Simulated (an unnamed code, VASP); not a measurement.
# AlRu in two plane-wave programs, part 2 of 2

Wanted: the spread between two codes on one cell, functional and k mesh. The structure shown is the end of the unnamed-code relaxation below.

VASP 6.6.1 and the unnamed code.

So far: Starting point; the unnamed code: relaxation, LDA; VASP: single point, LDA, pair 1; Comparison; VASP: single point, LDA, pair 2.

**6. VASP: single point, LDA, pair 2 (continued)**

Level of this step: LDA; plane waves and PAW (Al, Ru_pv) (VASP).

Numbers of over 12 decimals in the logs are rounded to 6 here.

Parts of OUTCAR (step 6):

```text
  Total        0.3293642      0.3293642      0.0726464      0.2571184      0.0000000      0.0000000
  in kB       20.5702915     20.5702915      4.5370984     16.0582127      0.0000000      0.0000000
  external PRESSURE =      15.2258938 kB  Pullay stress =       0.0000000 kB

 POSITION                                       TOTAL-FORCE (eV/Angst)
 -----------------------------------------------------------------------------------
      0.00000      0.00000      0.00000         0.000000      0.000000      0.000000
      1.46205      1.46205      1.48316        -0.000000      0.000000      0.000000
 -----------------------------------------------------------------------------------
    total drift:                                0.000000     -0.000000     -0.000000

  FREE ENERGIE OF THE ION-ELECTRON SYSTEM (eV)
  ---------------------------------------------------
  free  energy   TOTEN  =       -16.1696339659 eV

  energy  without entropy=      -16.1682859589  energy(sigma->0) =      -16.16918463

[... 1 part as in an earlier step ...]

[... 2 further parts left out ...]
[key lines of the parts left out:]
E-fermi :  11.1484
```

The run ends at a pressure of 1.52 GPa.

**7. Side by side**

What differs besides the data sets and the points named for the pairs above, as far as they apply: the data sets hold 19 valence electrons in the unnamed code (on its PAW soft_1 files) and 17 in VASP. Total energies have different zeros and are not compared.

Both answers:

```tsv
quantity	unnamed code	VASP	difference
pressure (GPa)	1.07	1.52	-0.45
```

**8. The unnamed code: relaxation, LDA**

This run makes the geometry at which the two programs are then compared. The cell compared in this pair holds 25.89 Å³, against 25.65 Å³ for the pair before.

The structure compared here is the end of the unnamed-code relaxation.

Input file input.yaml:

```yaml
crystal:
  lattice:
    - [2.9684065542, 0.0147681918, 0.0]
    - [0.0147681918, 2.9684065542, 0.0]
    - [0.0, 0.0, 2.9536383624]
  atoms:
    - { symbol: Al, position: [0.0, 0.0, 0.0] }
    - { symbol: Ru, position: [0.5, 0.5, 0.5] }
  conventional_axes: [[1, 1, 0], [-1, 1, 0], [0, 0, 1]]
kpoints:
  mp_grid: { grid: [16, 16, 16] }
hamiltonian:
  xc: lda
  pseudopotentials: { kind: paw, paw: { folder: soft_1 }, xc_functional: pbe }
scf:
  occupations: { method: methfessel_paxton, width: 0.2 }
output:
  forces: true
  stress: true
  eigenvalues: true
relax:
  adjacent_minimum: "off"
  f_tol: 0.001
  max_steps: 60
  cell: { stress_tol: 0.01, fix: [a, angles] }
```

On the command line:

```
> dft run input.yaml --threads 4 --pin off --max-ram 10240MiB --backend cpu --events-out ev --progress --plain --runs-dir out
```

Output:

```text
[...]
Crystal: 2 atoms, lattice volume = 26.025 Å³
Basis set: ecut = 420 eV, 485 PW (Γ)
Bands: 14, of which v1, the nominal top of the filled ones, is band 10 counted from 1 (9 counted from 0)
Symmetry: 8 space group operations
[...]
k-points: 657 of 4096
[...]
k-point 656: bands = [... 6 lower, 11.5883, 18.0433, 18.1080, 19.0713, 20.4657, 20.6186, 20.6510, 25.1897]
--- Relaxed structure (4 steps of the walk, 4 accepted, 1 SCFs on fresh bases) ---
[...]
cell:  # Å, volume = 25.8874 Å³
    - [2.966535, 0.016639, 0.0]
    - [0.016639, 2.966535, 0.0]
    - [0.0, 0.0, 2.941727]
  atoms:
    - { symbol: Al, position: [0, 0, 0] }
    - { symbol: Ru, position: [0.500000, 0.500000, 0.500000] }
[key lines of the parts left out:]
SCF converged after 5 iterations
Free energy (F): -6272.495822 eV
Fermi energy:    16.396499 eV
P = ⅓ Tr σ = -1.0340 GPa (-10.340 kbar)
```

It took 15 s on 4 threads of Arm Neoverse V1, shared host; peak memory 0.52 GiB.

**9. VASP: single point, LDA, pair 3**

The same cell, functional (in two slightly different forms), mesh and smearing now go to VASP, with its own data sets.

Input file INCAR:

```
SYSTEM = AlRu
PREC = Accurate
ENCUT = 500
EDIFF = 1E-06
NELM = 120
ISMEAR = 1
SIGMA = 0.2
LREAL = .FALSE.
ALGO = Normal
GGA = PW92
NBANDS = 14
LASPH = .TRUE.
LORBIT = 11
LWAVE = .FALSE.
LCHARG = .FALSE.
ISIF = 2
GGA_COMPAT = .FALSE.
KPAR = 2
```

Input file POSCAR:

```
AlRu
1.0
    2.9665354288      0.0166393172      0.0000000000
    0.0166393172      2.9665354288      0.0000000000
    0.0000000000      0.0000000000      2.9417270377
Al Ru
1 1
Direct
    0.0000000000      0.0000000000      0.0000000000
    0.5000000000      0.5000000000      0.5000000000
```

Input file KPOINTS:

```
Automatic mesh
0
Gamma
16 16 16
0 0 0
```

Potentials, in the order of the species: Al and Ru_pv (LDA family, release 64).

On the command line:

```
> mpirun -np 2 vasp_std
```

Output:

```text
[... set-up lines as in an earlier step ...]
 entering main loop
       N       E                     dE             d eps       ncg     rms          rms(c)
DAV:   1     0.111166471217E+03    0.11117E+03   -0.92593E+03 19052   0.110E+03
DAV:   2    -0.149789638819E+02   -0.12615E+03   -0.12041E+03 20352   0.316E+02
DAV:   3    -0.168450833095E+02   -0.18661E+01   -0.18533E+01 22416   0.407E+01
DAV:   4    -0.168595650220E+02   -0.14482E-01   -0.14478E-01 23774   0.360E+00
[...]
DAV:  10    -0.161704571667E+02    0.17988E-04   -0.38426E-05 22400   0.737E-02    0.144E-02
DAV:  11    -0.161704561268E+02    0.10399E-05   -0.40213E-06 23718   0.246E-02    0.644E-03
DAV:  12    -0.161704560546E+02    0.72238E-07   -0.79463E-08 15594   0.310E-03
   1 F= -.16170456E+02 E0= -.16170000E+02  d E =-.136948E-02
```

OUTCAR, selected parts (step 9):

```text
  Total       -0.1808662     -0.1808662      0.0693367     -0.2502437      0.0000000      0.0000000
  in kB      -11.1938700    -11.1938700      4.2912693    -15.4876627      0.0000000      0.0000000
  external PRESSURE =      -6.0321569 kB  Pullay stress =       0.0000000 kB

 POSITION                                       TOTAL-FORCE (eV/Angst)
 -----------------------------------------------------------------------------------
      0.00000      0.00000      0.00000         0.000000      0.000000      0.000000
      1.49159      1.49159      1.47086        -0.000000      0.000000      0.000000
 -----------------------------------------------------------------------------------
    total drift:                                0.000000     -0.000000     -0.000000

  FREE ENERGIE OF THE ION-ELECTRON SYSTEM (eV)
  ---------------------------------------------------
  free  energy   TOTEN  =       -16.1704560546 eV

  energy  without entropy=      -16.1690865792  energy(sigma->0) =      -16.16999956

[... 1 part as in an earlier step ...]

[... 2 further parts left out ...]
[key lines of the parts left out:]
E-fermi :  11.0147
```

The run ends at a pressure of -0.60 GPa.

**10. Side by side**

What differs besides the data sets and the points named for the pairs above, as far as they apply: the data sets hold 19 valence electrons in the unnamed code (on its PAW soft_1 files) and 17 in VASP. Total energies have different zeros and are not compared.

Both answers:

```tsv
quantity	unnamed code	VASP	difference
pressure (GPa)	-1.03	-0.60	-0.43
```

**11. What came out**

| Item | Value |
| --- | --- |
| difference in pressure (single point, LDA, pair 1) | -0.46 GPa |
| difference in pressure (single point, LDA, pair 2) | -0.45 GPa |
| difference in pressure (single point, LDA, pair 3) | -0.43 GPa |

What this shows: The difference in pressure is -0.46 GPa (single point, LDA, pair 1), within the 1 GPa picked in this series as the mark of a large difference. The data sets hold unlike numbers of valence electrons (19 in the unnamed code and 17 in VASP), so part of the differences may come from the potentials. 3 further pairs of this series are not shown here. How closely two codes agree says nothing of how well the functional describes the real material.

[Lines on the potential files, build, host, timing and source positions are cut from VASP's logs without a mark.]

[Logs are printed without paths, hosts, clocks, repeated set-up lines and the standing remarks that a program may print on its own settings, such as how far it seeks lower states.]

[Hosts, paths, dates, database ids (printed as entryN), source tags and the programs' standing remarks are cut or masked in the printed files.]

[VASP runs that did not converge can be left out without a line of their own.]
